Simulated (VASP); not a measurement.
# Rb2TlInCl6 (I4/m) in VASP: notebook

Runs on Rb2TlInCl6. Level: PBEsol. Tasks: single point.

Program: VASP 6.6.1. These are calculated values, not measurements. Logs are shortened: lines on timing, memory, paths and dates and some standing lists are left out, and cuts for length are marked.

## Step 1: The cell of the first run

The structure is tetragonal, space group I4/m (No. 87). The conventional cell has a = 7.727 Å, b = 7.727 Å, c = 10.928 Å, α = 90.00°, β = 90.00°, γ = 90.00°. Within 4.8 Å of Rb (site symmetry -4) lie 12 Cl at 3.60 to 4.16 Å and 4 Tl at 4.73 Å and 4 In at 4.73 Å. Within 3.9 Å of Tl (site symmetry 4/m) lie 6 Cl at 2.95 to 2.98 Å. In (site symmetry 4/m) has 6 Cl at 2.51 to 2.54 Å within 3.3 Å. Cl (site symmetry m) has 1 In at 2.54 Å and 1 Tl at 2.98 Å within 3.4 Å. Cl (site symmetry 4) has 1 In at 2.51 Å and 1 Tl at 2.95 Å within 3.3 Å.

## Step 2: Single point, PBEsol (atoms displaced along a vibrational mode)

Input file INCAR:

```
SYSTEM = Rb2TlInCl6
PREC = Accurate
ENCUT = 520
EDIFF = 1E-6
ISMEAR = 0
SIGMA = 0.05
LREAL = .FALSE.
LASPH = .TRUE.
NELM = 100
ALGO = Normal
ISIF = 2
LWAVE = .FALSE.
LCHARG = .FALSE.
GGA = PS
NBANDS = 54
```

Input file KPOINTS:

```
Automatic mesh
0
G
  4 4 4
  0 0 0
```

Input file POSCAR:

```
Rb2TlInCl6
1.0
    0.0000000000      5.4638810004      5.4638810004
    5.4638810004      0.0000000000      5.4638810004
    5.4638810004      5.4638810004      0.0000000000
Rb Tl In Cl
2 1 1 6
Direct
    0.7500000000      0.7500000000      0.7500000000
    0.2500000000      0.2500000000      0.2500000000
    0.5000000000      0.5000000000      0.5000000000
    0.0000000000      0.0000000000      0.0000000000
    0.8066110907      0.1933889093      0.2665969459
    0.2299929276      0.2299929276      0.7700070724
    0.1933889093      0.8066110907      0.7334030541
    0.2665969459      0.7334030541      0.1933889093
    0.7334030541      0.2665969459      0.8066110907
    0.7700070724      0.7700070724      0.2299929276
```

Potentials or basis: VASP PAW PBE potentials, release 64 (Rb_sv, Tl_d, In_d, Cl).

Started as:

```bash
$ cat potpaw_PBE.64/Rb_sv/POTCAR potpaw_PBE.64/Tl_d/POTCAR potpaw_PBE.64/In_d/POTCAR potpaw_PBE.64/Cl/POTCAR > POTCAR
$ mpirun -np 1 vasp_std > vasp.out
```

OUTCAR:

```text
SYSTEM = Rb2TlInCl6
   PREC = Accurate
   ENCUT = 520
   EDIFF = 1E-6
   ISMEAR = 0
   LREAL = .FALSE.
   LASPH = .TRUE.
   NELM = 100
   ISIF = 2
   GGA = PS

 ion  position               nearest neighbor table
   1  0.750  0.750  0.750-   5 3.60   7 3.60   8 3.60   9 3.60  10 3.87  10 3.87   6 3.87   6 3.87
                             5 4.16   8 4.16   9 4.16   7 4.16   4 4.73   3 4.73   3 4.73   4 4.73
   2  0.250  0.250  0.250-   5 3.60   7 3.60   8 3.60   9 3.60   6 3.87  10 3.87   6 3.87  10 3.87
                             5 4.16   7 4.16   8 4.16   9 4.16   4 4.73   3 4.73   4 4.73   3 4.73
   3  0.500  0.500  0.500-   6 2.95  10 2.95   7 2.98   8 2.98   9 2.98   5 2.98   2 4.73   2 4.73
                             1 4.73   2 4.73   2 4.73   1 4.73   1 4.73   1 4.73
   4  0.000  0.000  0.000-   6 2.51  10 2.51   7 2.54   8 2.54   9 2.54   5 2.54   1 4.73   1 4.73
                             1 4.73   2 4.73   1 4.73   2 4.73   2 4.73   2 4.73
   5  0.807  0.193  0.267-   4 2.54   3 2.98   1 3.60   2 3.60   1 4.16   2 4.16
   6  0.230  0.230  0.770-   4 2.51   3 2.95   2 3.87   1 3.87   1 3.87   2 3.87
   7  0.193  0.807  0.733-   4 2.54   3 2.98   1 3.60   2 3.60   1 4.16   2 4.16
   8  0.267  0.733  0.193-   4 2.54   3 2.98   1 3.60   2 3.60   2 4.16   1 4.16
   9  0.733  0.267  0.807-   4 2.54   3 2.98   1 3.60   2 3.60   2 4.16   1 4.16
  10  0.770  0.770  0.230-   4 2.51   3 2.95   1 3.87   1 3.87   2 3.87   2 3.87

  LATTYP: Found a face centered cubic cell.
 ALAT       =    10.9277620008

  Lattice vectors:

 A1 = (   0.0000000000,   5.4638810004,   5.4638810004)
 A2 = (   5.4638810004,   0.0000000000,   5.4638810004)
 A3 = (   5.4638810004,   5.4638810004,   0.0000000000)

Analysis of symmetry for initial positions (statically):
=====================================================================
 Subroutine PRICEL returns:
 Original cell was already a primitive cell.

 Routine SETGRP: Setting up the symmetry group for a
 face centered cubic supercell.

 Subroutine GETGRP returns: Found  8 space group operations
 (whereof  8 operations were pure point group operations)
 out of a pool of 48 trial point group operations.

The static configuration has the point symmetry C_4h.

Analysis of symmetry for dynamics (positions and initial velocities):
=====================================================================
 Subroutine PRICEL returns:
 Original cell was already a primitive cell.

 Routine SETGRP: Setting up the symmetry group for a
 face centered cubic supercell.

 Subroutine GETGRP returns: Found  8 space group operations
 (whereof  8 operations were pure point group operations)
 out of a pool of 48 trial point group operations.

The dynamic configuration has the point symmetry C_4h.

[... 117 lines left out ...]
   EFERMI =   0.00;   METHOD = LEGACY
   ISMEAR =     0;   SIGMA  =   0.05  broadening in eV -4-tet -1-fermi 0-gaus
   EFERMI_NEDOS =   21; number of points for ismear=-14 and -15
   IALGO  =     38    algorithm
   IMIX   =      4    mixing-type and parameters
     AMIX     =   0.40;   BMIX     =  1.00
     AMIX_MAG =   1.60;   BMIX_MAG =  1.00
  volume/ion in A,a.u.               =      32.62       220.16
  Fermi-wavevector in a.u.,A,eV,Ry     =   1.049695  1.983636 14.991707  1.101859
  Thomas-Fermi vector in A             =   2.184668
   LORBIT       =      0    0 simple, 1 ext, 2 COOP (PROOUT), +10 PAW based schemes
   GGA     = PS    functional components
   LHFCALC =     F    Hartree Fock is set to
   AEXX    =    0.0000 exact exchange contribution
   IVDW    =     0    specifies the selected vdW correction
   LEPSILON=     F    determine dielectric tensor
   LRPA    =     F    only Hartree local field effects (RPA)
 non-spin polarized calculation
 Gauss-broadening in eV      SIGMA  =   0.05
  energy-cutoff  :      520.00
  volume of cell :      326.24
 maximum number of plane-waves:      8836
 NGX is ok and might be reduce to    60
   NGX = 29   NGY = 29   NGZ = 29

 number of electron      86.0000000 magnetization

 Free energy of the ion-electron system (eV)
  ---------------------------------------------------
  ext. energy  EPLUGINS =         0.00000000
  ---------------------------------------------------
  free energy    TOTEN  =       -33.96048896 eV

  energy without entropy =      -33.96048896  energy(sigma->0) =      -33.96048896

 E-fermi :   0.7984     XC(G=0):  -7.9114

 val. band max:        0.5759560984   @ k =   0.5000   0.5000   0.0000
 cond. band min:       2.6986980443   @ k =   0.5000   0.0000   0.0000
 fundamental gap:      2.1227419458
 Fermi energy:         0.7983860012

 k-point     1 :       0.0000    0.0000    0.0000
  band No.  band energies     occupation
      1     -25.1721      2.00000
      2     -25.1707      2.00000
      3     -14.0803      2.00000
      4     -13.9998      2.00000
      5     -13.8509      2.00000
      6     -13.4213      2.00000
[... 787 lines left out ...]
     53       7.5723      0.00000
     54       7.7062      0.00000

------------------------ aborting loop because EDIFF is reached ----------------------------------------

  FORCE on cell =-STRESS in cart. coord.  units (eV):
  Direction    XX          YY          ZZ          XY          YZ          ZX
  --------------------------------------------------------------------------------------
  -------------------------------------------------------------------------------------
  Total       -1.0944002     -1.0944002     -0.4226047     -0.0000000      0.0000000      0.0000000
  in kB       -5.3746853     -5.3746853     -2.0754450     -0.0000001      0.0000000      0.0000000
  external PRESSURE =      -4.2749386 kB  Pullay stress =       0.0000000 kB

 VOLUME and BASIS-vectors are now :
 -----------------------------------------------------------------------------
  energy-cutoff  :      520.00
  volume of cell :      326.24
      direct lattice vectors                 reciprocal lattice vectors
     0.000000000  5.463881000  5.463881000    -0.091510046  0.091510046  0.091510046
     5.463881000  0.000000000  5.463881000     0.091510046 -0.091510046  0.091510046
     5.463881000  5.463881000  0.000000000     0.091510046  0.091510046 -0.091510046

 POSITION                                       TOTAL-FORCE (eV/Angst)
 -----------------------------------------------------------------------------------
      8.19582      8.19582      8.19582        -0.000000      0.000000     -0.000000
      2.73194      2.73194      2.73194        -0.000000      0.000000     -0.000000
      5.46388      5.46388      5.46388        -0.000000      0.000000     -0.000000
      0.00000      0.00000      0.00000        -0.000000      0.000000     -0.000000
      2.51331      5.86388      5.46388        -0.162169      0.090981     -0.000000
      5.46388      5.46388      2.51331        -0.000000      0.000000     -0.085329
      8.41445      5.06388      5.46388         0.162169     -0.090981     -0.000000
      5.06388      2.51331      5.46388        -0.090981     -0.162169     -0.000000
      5.86388      8.41445      5.46388         0.090981      0.162169     -0.000000
      5.46388      5.46388      8.41445        -0.000000      0.000000      0.085329
 -----------------------------------------------------------------------------------
    total drift:                               -0.000000     -0.000000      0.000000

  FREE ENERGIE OF THE ION-ELECTRON SYSTEM (eV)
  ---------------------------------------------------
  free  energy   TOTEN  =       -33.9604889570 eV

  energy  without entropy=      -33.9604889570  energy(sigma->0) =      -33.96048896
```

Wall time 3.9 min (1 thread of Intel Xeon Platinum 8375C at 2.90GHz (Ice Lake), shared host); peak memory 0.65 GiB.

Results:

```yaml
Free_energy: -33.9605 eV
Pressure: -0.4 GPa
Largest_force: 0.186 eV/Å
Band_gap_on_the_k_mesh: 2.12 eV (least direct gap 2.85 eV)
```

Forces on the atoms (eV/Å):
```
Rb   0.000  0.000  0.000
Rb   0.000  0.000  0.000
Tl   0.000  0.000  0.000
In   0.000  0.000  0.000
Cl  -0.162  0.091  0.000
Cl   0.000  0.000 -0.085
Cl   0.162 -0.091  0.000
Cl  -0.091 -0.162  0.000
Cl   0.091  0.162  0.000
Cl   0.000  0.000  0.085
```

Stress tensor (GPa, compression positive):
```
-0.54  0.00  0.00
 0.00 -0.54  0.00
 0.00  0.00 -0.21
```

Caveat: the cell differs from its parent crystal (atoms displaced along a vibrational mode); the PAW data sets were made with another functional, which shifts forces and pressure a little; spin-orbit coupling is left out, which moves the levels of the heavy elements. A k mesh can miss the band edges.

## Step 3: Single point, PBEsol (atoms displaced along a vibrational mode)

Input file INCAR:

```
SYSTEM = Rb2TlInCl6
  PREC = Accurate
  ENCUT = 520
  EDIFF = 1E-6
  ISMEAR = 0
  SIGMA = 0.05
  LREAL = .False.
  LASPH = .True.
  NELM = 60
  ALGO = Normal
  ISIF = 2
  LWAVE = .False.
  LCHARG = .False.
  GGA = PS
  NBANDS = 54
```

Input file KPOINTS:

```
regular mesh
0
Gamma
  4 4 4
  0 0 0
```

Input file POSCAR:

```
Rb2TlInCl6
1.0
    0.0000000000      5.4638810004      5.4638810004
    5.4638810004      0.0000000000      5.4638810004
    5.4638810004      5.4638810004      0.0000000000
Rb Tl In Cl
2 1 1 6
Direct
    0.7500000000      0.7500000000      0.7500000000
    0.2500000000      0.2500000000      0.2500000000
    0.5000000000      0.5000000000      0.5000000000
    0.0000000000      0.0000000000      0.0000000000
    0.7425540587      0.2574459413      0.2025399139
    0.2299929276      0.2299929276      0.7700070724
    0.2574459413      0.7425540587      0.7974600861
    0.2025399139      0.7974600861      0.2574459413
    0.7974600861      0.2025399139      0.7425540587
    0.7700070724      0.7700070724      0.2299929276
```

Potentials or basis: VASP PAW PBE potentials, release 64 (Rb_sv, Tl_d, In_d, Cl).

Started as:

```bash
$ cat potpaw_PBE.64/Rb_sv/POTCAR potpaw_PBE.64/Tl_d/POTCAR potpaw_PBE.64/In_d/POTCAR potpaw_PBE.64/Cl/POTCAR > POTCAR
$ mpirun -np 1 vasp_std > vasp.out
```

Wall time 4 min (1 thread of Intel Xeon Platinum 8375C at 2.90GHz (Ice Lake), shared host); peak memory 0.65 GiB.

The run converged. Its results:

| Quantity | Value |
| --- | --- |
| Free energy | -33.9237 eV |
| Pressure | -0.3 GPa |
| Largest force | 0.131 eV/Å |
| Band gap on the k mesh | 2.15 eV (least direct gap 2.89 eV) |

Forces in eV/Å, atoms in the order of the input:
```
Rb   0.000  0.000  0.000
Rb   0.000  0.000  0.000
Tl   0.000  0.000  0.000
In   0.000  0.000  0.000
Cl  -0.095 -0.090  0.000
Cl   0.000  0.000 -0.049
Cl   0.095  0.090  0.000
Cl   0.090 -0.095  0.000
Cl  -0.090  0.095  0.000
Cl   0.000  0.000  0.049
```

Stress tensor (GPa, compression positive):
```
-0.32  0.00  0.00
 0.00 -0.32  0.00
 0.00  0.00 -0.14
```

Levels at points of the mesh, in eV from the valence-band top:
```csv
k point,band 39,band 40,band 41,band 42,band 43,band 44,band 45,band 46,band 47,band 48
"(0.00, 0.00, 0.00)",-1.63,-1.62,-1.25,-1.25,-1.19,3.90,4.00,4.00,4.00,4.12
"(0.50, 0.00, 0.00)",-1.63,-1.44,-1.41,-1.40,-0.74,2.15,4.95,5.28,5.35,5.37
"(0.50, 0.50, 0.00)",-1.64,-1.62,-1.62,-1.28,0.00,3.37,4.60,4.60,4.92,5.81
"(0.00, 0.50, 0.50)",-1.65,-1.63,-1.55,-1.26,-0.08,3.36,4.55,4.60,4.92,5.90
```

Caveat: the cell differs from its parent crystal (atoms displaced along a vibrational mode); the PAW data sets were made with another functional, which shifts forces and pressure a little; spin-orbit coupling is left out, which moves the levels of the heavy elements.

(Part 1 of 2 ends here.)
